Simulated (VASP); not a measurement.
# AlGa3P4: convergence with the plane-wave cutoff and SCF threshold, part 2 of 4

How sensitive are energy, pressure and forces of AlGa3P4 to the plane-wave cutoff and SCF threshold? The atoms are off their equilibrium sites, so that forces can be compared too. The series runs use r2SCAN, on a cell relaxed with PBE. The cell is invented: it takes the structure of a Materials Project entry for AlGa3N4 (space group 215 there), with some of its atoms replaced by other elements, volume scaled by an estimate. It may not be a known or stable phase.

VASP 6.6.1, plane waves and PAW; the level of theory is named at each step.

So far. Step 2 (Rough relaxation of the start cell): It ends with a largest force of 0.006 eV/Å and a pressure of 0.21 GPa. The relaxed cell has a = 5.501 Å (conventional setting).

### 3. Second relaxation

Level of this step: PBE; plane waves and PAW (Ga_d, P, Al); invented cell (VASP).

The basis stayed that of the start cell while the cell moved. A rerun from the cell reached resets it; the error of the finite cutoff stays.

File INCAR:

```
SYSTEM = AlGa3P4
PREC = Normal
ENCUT = 400
EDIFF = 1E-05
NELM = 60
ISMEAR = -1
SIGMA = 0.05
LREAL = .FALSE.
ALGO = Fast
GGA = PE
NBANDS = 39
LORBIT = 11
LWAVE = .FALSE.
LCHARG = .FALSE.
KPAR = 2
NCORE = 2
IBRION = 2
NSW = 40
ISIF = 3
EDIFFG = -0.04
```

File POSCAR:

```
AlGa3P4
1.0
    5.5009048488      0.0000000000      0.0000000000
    0.0000000000      5.5009048488      0.0000000000
    0.0000000000      0.0000000000      5.5009048488
Ga P Al
3 4 1
Direct
    0.5000000000      0.5000000000      0.0000000000
    0.5000000000      0.0000000000      0.5000000000
    0.0000000000      0.5000000000      0.5000000000
    0.7506268821      0.7506268821      0.2493731179
    0.7506268821      0.2493731179      0.7506268821
    0.2493731179      0.7506268821      0.7506268821
    0.2493731179      0.2493731179      0.2493731179
    0.0000000000      0.0000000000      0.0000000000
```

File KPOINTS:

```
Automatic mesh
0
Gamma
3 3 3
0 0 0
```

The projector-augmented-wave data sets are Ga_d, P and Al (PBE family, release 64).

Started as:

```sh
mpirun -np 4 vasp_std
```

Log:

```text
[... set-up lines as in an earlier step ...]
 entering main loop
       N       E                     dE             d eps       ncg     rms          rms(c)
DAV:   1     0.453721584421E+03    0.45372E+03   -0.23731E+04   319   0.180E+03
DAV:   2     0.305447013249E+02   -0.42318E+03   -0.40599E+03   357   0.478E+02
DAV:   3    -0.353016813995E+02   -0.65846E+02   -0.63719E+02   370   0.141E+02
DAV:   4    -0.387718534453E+02   -0.34702E+01   -0.34545E+01   409   0.344E+01
DAV:   5    -0.388412902152E+02   -0.69437E-01   -0.69335E-01   427   0.481E+00    0.841E+00
RMM:   6    -0.377625700016E+02    0.10787E+01   -0.21034E+00   363   0.682E+00    0.517E+00
RMM:   7    -0.376708281025E+02    0.91742E-01   -0.14730E+00   339   0.336E+00    0.216E+00
RMM:   8    -0.376632490714E+02    0.75790E-02   -0.14046E-01   364   0.270E+00    0.329E-01
RMM:   9    -0.376657521689E+02   -0.25031E-02   -0.41980E-02   407   0.118E+00    0.160E-01
RMM:  10    -0.376664987600E+02   -0.74659E-03   -0.64848E-03   447   0.421E-01    0.139E-01
RMM:  11    -0.376668453602E+02   -0.34660E-03   -0.17558E-03   372   0.247E-01    0.449E-02
RMM:  12    -0.376668674521E+02   -0.22092E-04   -0.46352E-04   387   0.132E-01    0.274E-02
RMM:  13    -0.376668850551E+02   -0.17603E-04   -0.13011E-04   325   0.612E-02    0.390E-02
RMM:  14    -0.376668807517E+02    0.43034E-05   -0.12169E-04   318   0.561E-02    0.123E-02
RMM:  15    -0.376668824234E+02   -0.16717E-05   -0.28825E-05   219   0.330E-02
   1 F= -.37666882E+02 E0= -.37666882E+02  d E =-.376669E+02
 curvature:   0.00 expect dE= 0.000E+00 dE for cont linesearch  0.000E+00
 trial: gam= 0.00000 g(F)=  0.789E-05 g(S)=  0.946E-03 ort = 0.000E+00 (trialstep = 0.100E+01)
 search vector abs. value=  0.954E-03
 reached required accuracy - stopping structural energy minimisation
```

Run time: 10 s. Hardware: 4 MPI ranks of Intel Xeon Platinum 8488C (Sapphire Rapids), shared host; peak memory 0.53 GiB.

OUTCAR, selected parts (step 3):

```text
  LATTYP: Found a simple cubic cell.
 ALAT       =     5.5009048488

The static configuration has the point symmetry T_d .

 Found      4 irreducible k-points:

   ENCUT  =  400.0 eV  29.40 Ry    5.42 a.u.   8.97  8.97  8.97*2*pi/ulx,y,z

   NELECT =      62.0000    total number of electrons

 E-fermi :   5.2135

 k-point     1 :       0.0000    0.0000    0.0000
  band No.  band energies     occupation
    ...
     27       1.9328      2.00000
     28       1.9328      2.00000
     29       4.3666      2.00000
     30       4.3666      2.00000
     31       4.3666      2.00000
     32       6.0777      0.00000
     33       6.0777      0.00000
     34       6.0780      0.00000
     35       6.1165      0.00000
     36       6.1165      0.00000
    ...

 k-point     2 :       0.3333    0.0000    0.0000
  band No.  band energies     occupation
    ...
     27       2.2961      2.00000
     28       2.3501      2.00000
     29       2.3501      2.00000
     30       3.4810      2.00000
     31       3.4810      2.00000
     32       6.2463      0.00000
     33       7.2823      0.00000
     34       7.3301      0.00000
     35       7.8224      0.00000
     36       7.8231      0.00000
    ...

  Total        0.2286468      0.2286468      0.2286468     -0.0000000      0.0000000     -0.0000000
  in kB        2.2007636      2.2007636      2.2007636     -0.0000000      0.0000000     -0.0000000
  external PRESSURE =       2.2007636 kB  Pullay stress =       0.0000000 kB

  energy-cutoff  :      400.00
  volume of cell :      166.46
      direct lattice vectors                 reciprocal lattice vectors
     5.500904849  0.000000000  0.000000000     0.181788274  0.000000000  0.000000000
     0.000000000  5.500904849  0.000000000     0.000000000  0.181788274  0.000000000
     0.000000000  0.000000000  5.500904849     0.000000000  0.000000000  0.181788274

 POSITION                                       TOTAL-FORCE (eV/Angst)
 -----------------------------------------------------------------------------------
      2.75045      2.75045      0.00000         0.000000     -0.000000     -0.000000
      2.75045      0.00000      2.75045         0.000000      0.000000     -0.000000
      0.00000      2.75045      2.75045        -0.000000     -0.000000     -0.000000
      4.12913      4.12913      1.37178        -0.003692     -0.003692      0.003692
      4.12913      1.37178      4.12913        -0.003692      0.003692     -0.003692
      1.37178      4.12913      4.12913         0.003692     -0.003692     -0.003692
      1.37178      1.37178      1.37178         0.003692      0.003692      0.003692
      0.00000      0.00000      0.00000        -0.000000      0.000000      0.000000
 -----------------------------------------------------------------------------------
    total drift:                               -0.000000     -0.000000     -0.000000

  FREE ENERGIE OF THE ION-ELECTRON SYSTEM (eV)
  ---------------------------------------------------
  free  energy   TOTEN  =       -37.6668824234 eV

  energy  without entropy=      -37.6668824054  energy(sigma->0) =      -37.66688241

 total charge
# of ion       s       p       d       tot
------------------------------------------
    1        0.856   0.815  10.007  11.678
    2        0.856   0.815  10.007  11.678
    3        0.856   0.815  10.007  11.678
    4        1.017   1.530   0.000   2.547
    5        1.017   1.530   0.000   2.547
    6        1.017   1.530   0.000   2.547
    7        1.017   1.530   0.000   2.547
    8        0.396   0.384   0.000   0.780
--------------------------------------------------
tot          7.033   8.949  30.020  46.002

[... 5 parts as in an earlier step ...]

[... 4 further parts left out ...]
```

CONTCAR:

```
AlGa3P4
   1.00000000000000
     5.5009048488000003    0.0000000000000000    0.0000000000000000
     0.0000000000000000    5.5009048488000003    0.0000000000000000
     0.0000000000000000    0.0000000000000000    5.5009048488000003
  Ga              P               Al
     3     4     1
Direct
     0.5000000000000000    0.5000000000000000    0.0000000000000000
     0.5000000000000000    0.0000000000000000    0.5000000000000000
     0.0000000000000000    0.5000000000000000    0.5000000000000000
     0.7506268821000006    0.7506268821000006    0.2493731178999994
     0.7506268821000006    0.2493731178999994    0.7506268821000006
     0.2493731178999994    0.7506268821000006    0.7506268821000006
     0.2493731178999994    0.2493731178999994    0.2493731178999994
     0.0000000000000000    0.0000000000000000    0.0000000000000000
```

Little changed from the start: no atom moved by 0.005 Å and no cell edge by 0.1 %.

Numbers from this step:

- free energy (TOTEN): -37.67 eV
- pressure: 0.2201 GPa
- SCF cycles over all ionic steps: 15
- gap on the k-mesh: 1.711 eV
- least direct gap on the k-mesh: 1.711 eV

It ends with a largest force of 0.006 eV/Å and a pressure of 0.22 GPa. The volume moved by under 0.01 %: the run met its threshold at the first step.

### 4. Plane-wave cutoff: ENCUT = 170

This step: r2SCAN; plane waves and PAW (Ga_d, P, Al); invented cell (VASP 6.6.1).

The basis grows with ENCUT, and energy and stress both move with it. r2SCAN adds the kinetic-energy density, costs more than a GGA and is run with LASPH.

File INCAR:

```
SYSTEM = AlGa3P4
PREC = Accurate
ENCUT = 170
EDIFF = 1E-06
NELM = 100
ISMEAR = -1
SIGMA = 0.05
LREAL = .FALSE.
ALGO = Normal
METAGGA = R2SCAN
LASPH = .TRUE.
NBANDS = 39
LORBIT = 11
LWAVE = .FALSE.
LCHARG = .FALSE.
KPAR = 4
ISIF = 2
```

File POSCAR:

```
AlGa3P4
1.0
    5.5009048488      0.0000000000      0.0000000000
    0.0000000000      5.5009048488      0.0000000000
    0.0000000000      0.0000000000      5.5009048488
Ga P Al
3 4 1
Direct
    0.5029580000      0.4979510000      0.0036300000
    0.5096220000     -0.0042190000      0.5020810000
    0.0007460000      0.4980350000      0.4916470000
    0.7419380000      0.7534500000      0.2497270000
    0.7469530000      0.2458930000      0.7491650000
    0.2510200000      0.7521330000      0.7506290000
    0.2439490000      0.2429650000      0.2469930000
   -0.0034280000     -0.0016960000      0.0078940000
```

File KPOINTS:

```
Automatic mesh
0
Gamma
5 5 5
0 0 0
```

The structure was displaced a little from the last result, to break its symmetry.

Started as:

```sh
mpirun -np 4 vasp_std
```

Log:

```text
[banner, memory and clock lines left out]
running    4 mpi-ranks, on    1 nodes
 distrk:  each k-point on    1 cores,    4 groups
 distr:  one band on    1 cores,    1 groups

 POSCAR found type information on POSCAR GaP Al
 POSCAR found :  3 types and       8 ions
|                                                                             |
|               ----> ADVICE to this user running VASP <----                  |
|                                                                             |
|     You enforced a specific xc type in the INCAR file but a different       |
|     [... a line on the potential file left out ...]
|     I HOPE YOU KNOW WHAT YOU ARE DOING!                                     |
|                                                                             |

 LDA part: xc-table for (None), standard interpolation
 POSCAR, INCAR and KPOINTS ok, starting setup
 FFT: planning ... GRIDC
 FFT: planning ... GRID_SOFT
 FFT: planning ... GRID
 WAVECAR not read
 entering main loop
       N       E                     dE             d eps       ncg     rms          rms(c)
DAV:   1     0.202056940291E+03    0.20206E+03   -0.16605E+04  5420   0.841E+02
DAV:   2    -0.629488574123E+02   -0.26501E+03   -0.25381E+03  5742   0.252E+02
DAV:   3    -0.828118323000E+02   -0.19863E+02   -0.19627E+02  5695   0.649E+01
DAV:   4    -0.834121231389E+02   -0.60029E+00   -0.59857E+00  6909   0.124E+01
DAV:   5    -0.834205543140E+02   -0.84312E-02   -0.84287E-02  5531   0.125E+00    0.175E+01
DAV:   6    -0.734010214796E+02    0.10020E+02   -0.67710E+00  6741   0.299E+01    0.107E+01
DAV:   7    -0.734876639306E+02   -0.86642E-01   -0.22919E+00  6092   0.775E+00    0.470E+00
DAV:   8    -0.734795257183E+02    0.81382E-02   -0.22360E-01  5715   0.344E+00    0.249E+00
DAV:   9    -0.734779997359E+02    0.15260E-02   -0.23630E-02  6669   0.689E-01    0.530E-01
DAV:  10    -0.734776786283E+02    0.32111E-03   -0.34943E-03  6464   0.484E-01    0.149E-01
DAV:  11    -0.734777490431E+02   -0.70415E-04   -0.37667E-04  6267   0.202E-01    0.476E-02
DAV:  12    -0.734777637983E+02   -0.14755E-04   -0.88338E-05  5654   0.112E-01    0.247E-02
DAV:  13    -0.734777736047E+02   -0.98063E-05   -0.18234E-05  6354   0.554E-02    0.232E-02
DAV:  14    -0.734777693699E+02    0.42348E-05   -0.55085E-06  5049   0.152E-02    0.622E-03
DAV:  15    -0.734777680143E+02    0.13555E-05   -0.98536E-07  3640   0.643E-03    0.469E-03
DAV:  16    -0.734777685406E+02   -0.52629E-06   -0.23960E-07  3528   0.474E-03
   1 F= -.73477769E+02 E0= -.73477769E+02  d E =-.213330E-08
```

Elapsed: 81 s, on 4 MPI ranks; peak memory 0.7 GiB.

OUTCAR, selected parts (step 4):

```text
 Subroutine GETGRP returns: Found  1 space group operations
 (whereof  1 operations were pure point group operations)

The static configuration has the point symmetry C_1 .

 Found     63 irreducible k-points:

   k-points           NKPTS =     63   k-points in BZ     NKDIM =     63   number of bands    NBANDS=     39

   dimension x,y,z NGX =    24 NGY =   24 NGZ =   24
   dimension x,y,z NGXF=    48 NGYF=   48 NGZF=   48

   ENCUT  =  170.0 eV  12.49 Ry    3.53 a.u.   5.85  5.85  5.85*2*pi/ulx,y,z

   NELECT =      62.0000    total number of electrons

 E-fermi :   5.1098

 k-point     1 :       0.0000    0.0000    0.0000
  band No.  band energies     occupation
    ...
     27       1.6955      2.00000
     28       1.7115      2.00000
     29       4.0469      2.00000
     30       4.1617      2.00000
     31       4.2716      2.00000
     32       5.9497      0.00000
     33       6.0797      0.00000
     34       6.1557      0.00000
     35       6.2105      0.00000
     36       6.3022      0.00000
    ...

 k-point     2 :       0.2000    0.0000    0.0000
  band No.  band energies     occupation
    ...
     27       1.7523      2.00000
     28       1.8550      2.00000
     29       3.1479      2.00000
     30       3.6705      2.00000
     31       3.8542      2.00000
     32       6.0785      0.00000
     33       6.6722      0.00000
     34       6.8252      0.00000
     35       7.0002      0.00000
     36       7.0276      0.00000
    ...

  Total      -84.5470278    -84.6111940    -84.5437378      0.4215278      1.0393288     -0.1530689
  in kB     -813.7790936   -814.3967042   -813.7474276      4.0572751     10.0037115     -1.4733135
  external PRESSURE =    -813.9744085 kB  Pullay stress =       0.0000000 kB

  energy-cutoff  :      170.00
  volume of cell :      166.46
      direct lattice vectors                 reciprocal lattice vectors
     5.500904849  0.000000000  0.000000000     0.181788274  0.000000000  0.000000000
     0.000000000  5.500904849  0.000000000     0.000000000  0.181788274  0.000000000
     0.000000000  0.000000000  5.500904849     0.000000000  0.000000000  0.181788274

 POSITION                                       TOTAL-FORCE (eV/Angst)
 -----------------------------------------------------------------------------------
      2.76672      2.73918      0.01997        -0.556228     -0.071849     -0.442144
      2.80338      5.47770      2.76190        -0.892474      0.263883      0.139361
      0.00410      2.73964      2.70450        -0.006267      0.119826      0.523615
      4.08133      4.14466      1.37372         0.504756     -0.542345      0.024061
      4.10892      1.35263      4.12109         0.425522      0.365321      0.125527
      1.38084      4.13741      4.12914        -0.131252     -0.298282      0.002926
      1.34194      1.33653      1.35868         0.661343      0.294199      0.363763
      5.48205      5.49158      0.04342        -0.005400     -0.130755     -0.737108
 -----------------------------------------------------------------------------------
    total drift:                               -0.043047      0.038506     -0.038404

  FREE ENERGIE OF THE ION-ELECTRON SYSTEM (eV)
  ---------------------------------------------------
  free  energy   TOTEN  =       -73.4777685406 eV

  energy  without entropy=      -73.4777685385  energy(sigma->0) =      -73.47776854

 total charge
# of ion       s       p       d       tot
------------------------------------------
    1        0.848   0.836  10.143  11.826
    2        0.851   0.863  10.150  11.864
    3        0.848   0.820  10.139  11.806
    4        1.023   1.624   0.000   2.647
    5        1.023   1.603   0.000   2.626
    6        1.024   1.590   0.000   2.614
    7        1.024   1.609   0.000   2.633
    8        0.404   0.396   0.000   0.801
--------------------------------------------------
tot          7.044   9.341  30.431  46.816

[... 1 part as in an earlier step ...]

[... 7 further parts left out ...]
```

Spin-orbit coupling is off here; it would split degenerate levels. The PAW data sets were made with PBE, which is usual practice but a small mismatch for other functionals.

This step gave:

* SCF cycles: 16
* irreducible k-points: 63
* symmetry operations: 1
* free energy (TOTEN): -73.4778 eV
* Fermi energy: 5.110 eV
* pressure: -81.40 GPa
* gap on the k-mesh: 1.678 eV
* least direct gap on the k-mesh: 1.678 eV

The series starts at -9.1847 eV an atom and -81.40 GPa, after 16 cycles in 81 s.

### 5. Plane-wave cutoff: ENCUT = 210

Edit INCAR of step 4 so:

```diff
@@ -2,3 +2,3 @@
 PREC = Accurate
-ENCUT = 170
+ENCUT = 210
 EDIFF = 1E-06
```

POSCAR is that of step 4.

KPOINTS is that of step 4.

Started as:

```sh
mpirun -np 4 vasp_std
```

Log:

```text
[banner, memory and clock lines left out]
running    4 mpi-ranks, on    1 nodes
[...]
[... a notice as in an earlier step ...]

 LDA part: xc-table for (None), standard interpolation
 POSCAR, INCAR and KPOINTS ok, starting setup
[...]
entering main loop
       N       E                     dE             d eps       ncg     rms          rms(c)
DAV:   1     0.269498663712E+03    0.26950E+03   -0.17790E+04  4968   0.111E+03
DAV:   2    -0.526705511501E+02   -0.32217E+03   -0.30752E+03  5583   0.311E+02
DAV:   3    -0.876087067896E+02   -0.34938E+02   -0.34068E+02  5666   0.939E+01
DAV:   4    -0.890318401828E+02   -0.14231E+01   -0.14154E+01  6582   0.199E+01
[...]
DAV:  14    -0.805013898805E+02    0.14119E-05   -0.72422E-06  6232   0.277E-02    0.202E-03
DAV:  15    -0.805013872251E+02    0.26554E-05   -0.98907E-07  3772   0.887E-03    0.141E-03
DAV:  16    -0.805013874403E+02   -0.21515E-06   -0.16201E-07  3605   0.451E-03
   1 F= -.80501387E+02 E0= -.80501387E+02  d E =-.202850E-08
```

Wall time 2.4 min (4 MPI ranks); peak memory 0.85 GiB.

Parts of OUTCAR (step 5):

```text
  Total      -20.0953746    -20.0510900    -20.1274179      0.3983582      1.0027768     -0.1189118
  in kB     -193.4212961   -192.9950503   -193.7297189      3.8342633      9.6518918     -1.1445455
  external PRESSURE =    -193.3820218 kB  Pullay stress =       0.0000000 kB

 POSITION                                       TOTAL-FORCE (eV/Angst)
 -----------------------------------------------------------------------------------
      2.76672      2.73918      0.01997        -0.509022     -0.083680     -0.365651
      2.80338      5.47770      2.76190        -0.834156      0.271172      0.126782
      0.00410      2.73964      2.70450        -0.053539      0.139973      0.454330
      4.08133      4.14466      1.37372         0.512002     -0.498986     -0.002407
      4.10892      1.35263      4.12109         0.439312      0.316893      0.147607
      1.38084      4.13741      4.12914        -0.157106     -0.266124      0.032414
      1.34194      1.33653      1.35868         0.611202      0.253598      0.325639
      5.48205      5.49158      0.04342        -0.008693     -0.132846     -0.718713
 -----------------------------------------------------------------------------------
    total drift:                               -0.039914      0.075400     -0.029737

  FREE ENERGIE OF THE ION-ELECTRON SYSTEM (eV)
  ---------------------------------------------------
  free  energy   TOTEN  =       -80.5013874403 eV

  energy  without entropy=      -80.5013874382  energy(sigma->0) =      -80.50138744

[... 1 part as in an earlier step ...]

[... 2 further parts left out ...]
[key lines of the parts left out:]
E-fermi :   5.1206
```

Against the run before the energy moves by -877.95 meV an atom and the pressure by +62.06 GPa, after 16 cycles in 2.4 min.

(Continued in part 3 of 4.)

[Lines on the potential files, build, host, timing and source positions are cut from VASP's logs without a mark.]

[Logs are printed without paths, hosts, clocks, repeated set-up lines and the standing remarks that a program may print on its own settings, such as how far it seeks lower states.]

[Hosts, paths, dates, database ids (printed as entryN), source tags and the programs' standing remarks are cut or masked in the printed files.]

[A measured line is paired with the nearest computed mode of its activity, which favours agreement.]

[In band tables of VASP the shares of atoms and orbitals are scaled to a sum of 1 inside the atoms' spheres.]
